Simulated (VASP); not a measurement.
ErTe, 2 atoms in the cell. The typed cell holds 2 atoms: a = 4.287 Å, b = 4.287 Å, c = 4.287 Å, α = 60.00°, β = 60.00°, γ = 60.00°.  The cell isn't the ideal one: atoms moved at random, drawn with an rms of 0.05 Å.

| Property | Result |
| --- | --- |
| Program | VASP 6.6.1 |
| Task | single point |
| Functional | PBE |
| Potentials or basis | VASP PAW PBE potentials, release 64 (Er, Te) |
| Cutoff | 520 eV |
| k mesh | 8 × 8 × 8 |
| Occupations | fermi-dirac, width 0.05 eV |
| Spin | collinear spin, ferromagnetic start |
| Starting moments | [3.0, 0.0] μB |
| Further INCAR settings | ALGO = Normal; EDIFF = 1e-07; NBANDS = 25 |

Potentials or basis: VASP PAW PBE potentials, release 64 (Er, Te).

Command:

```bash
$ cat potpaw_PBE.64/Er/POTCAR potpaw_PBE.64/Te/POTCAR > POTCAR
$ mpirun -np 1 vasp_std > vasp.out
```

Hardware: 1 thread of Intel(R) Xeon(R) Platinum 8259CL CPU @ 2.50GHz (Skylake/Cascade Lake), with other jobs on the host.

Problem. Estimate the wall time of this run.

Solution. It took 48 min on 1 thread of Intel(R) Xeon(R) Platinum 8259CL CPU @ 2.50GHz (Skylake/Cascade Lake), on a shared host, peak memory 0.7 GiB. Counts: scf iterations 85, k points 260.
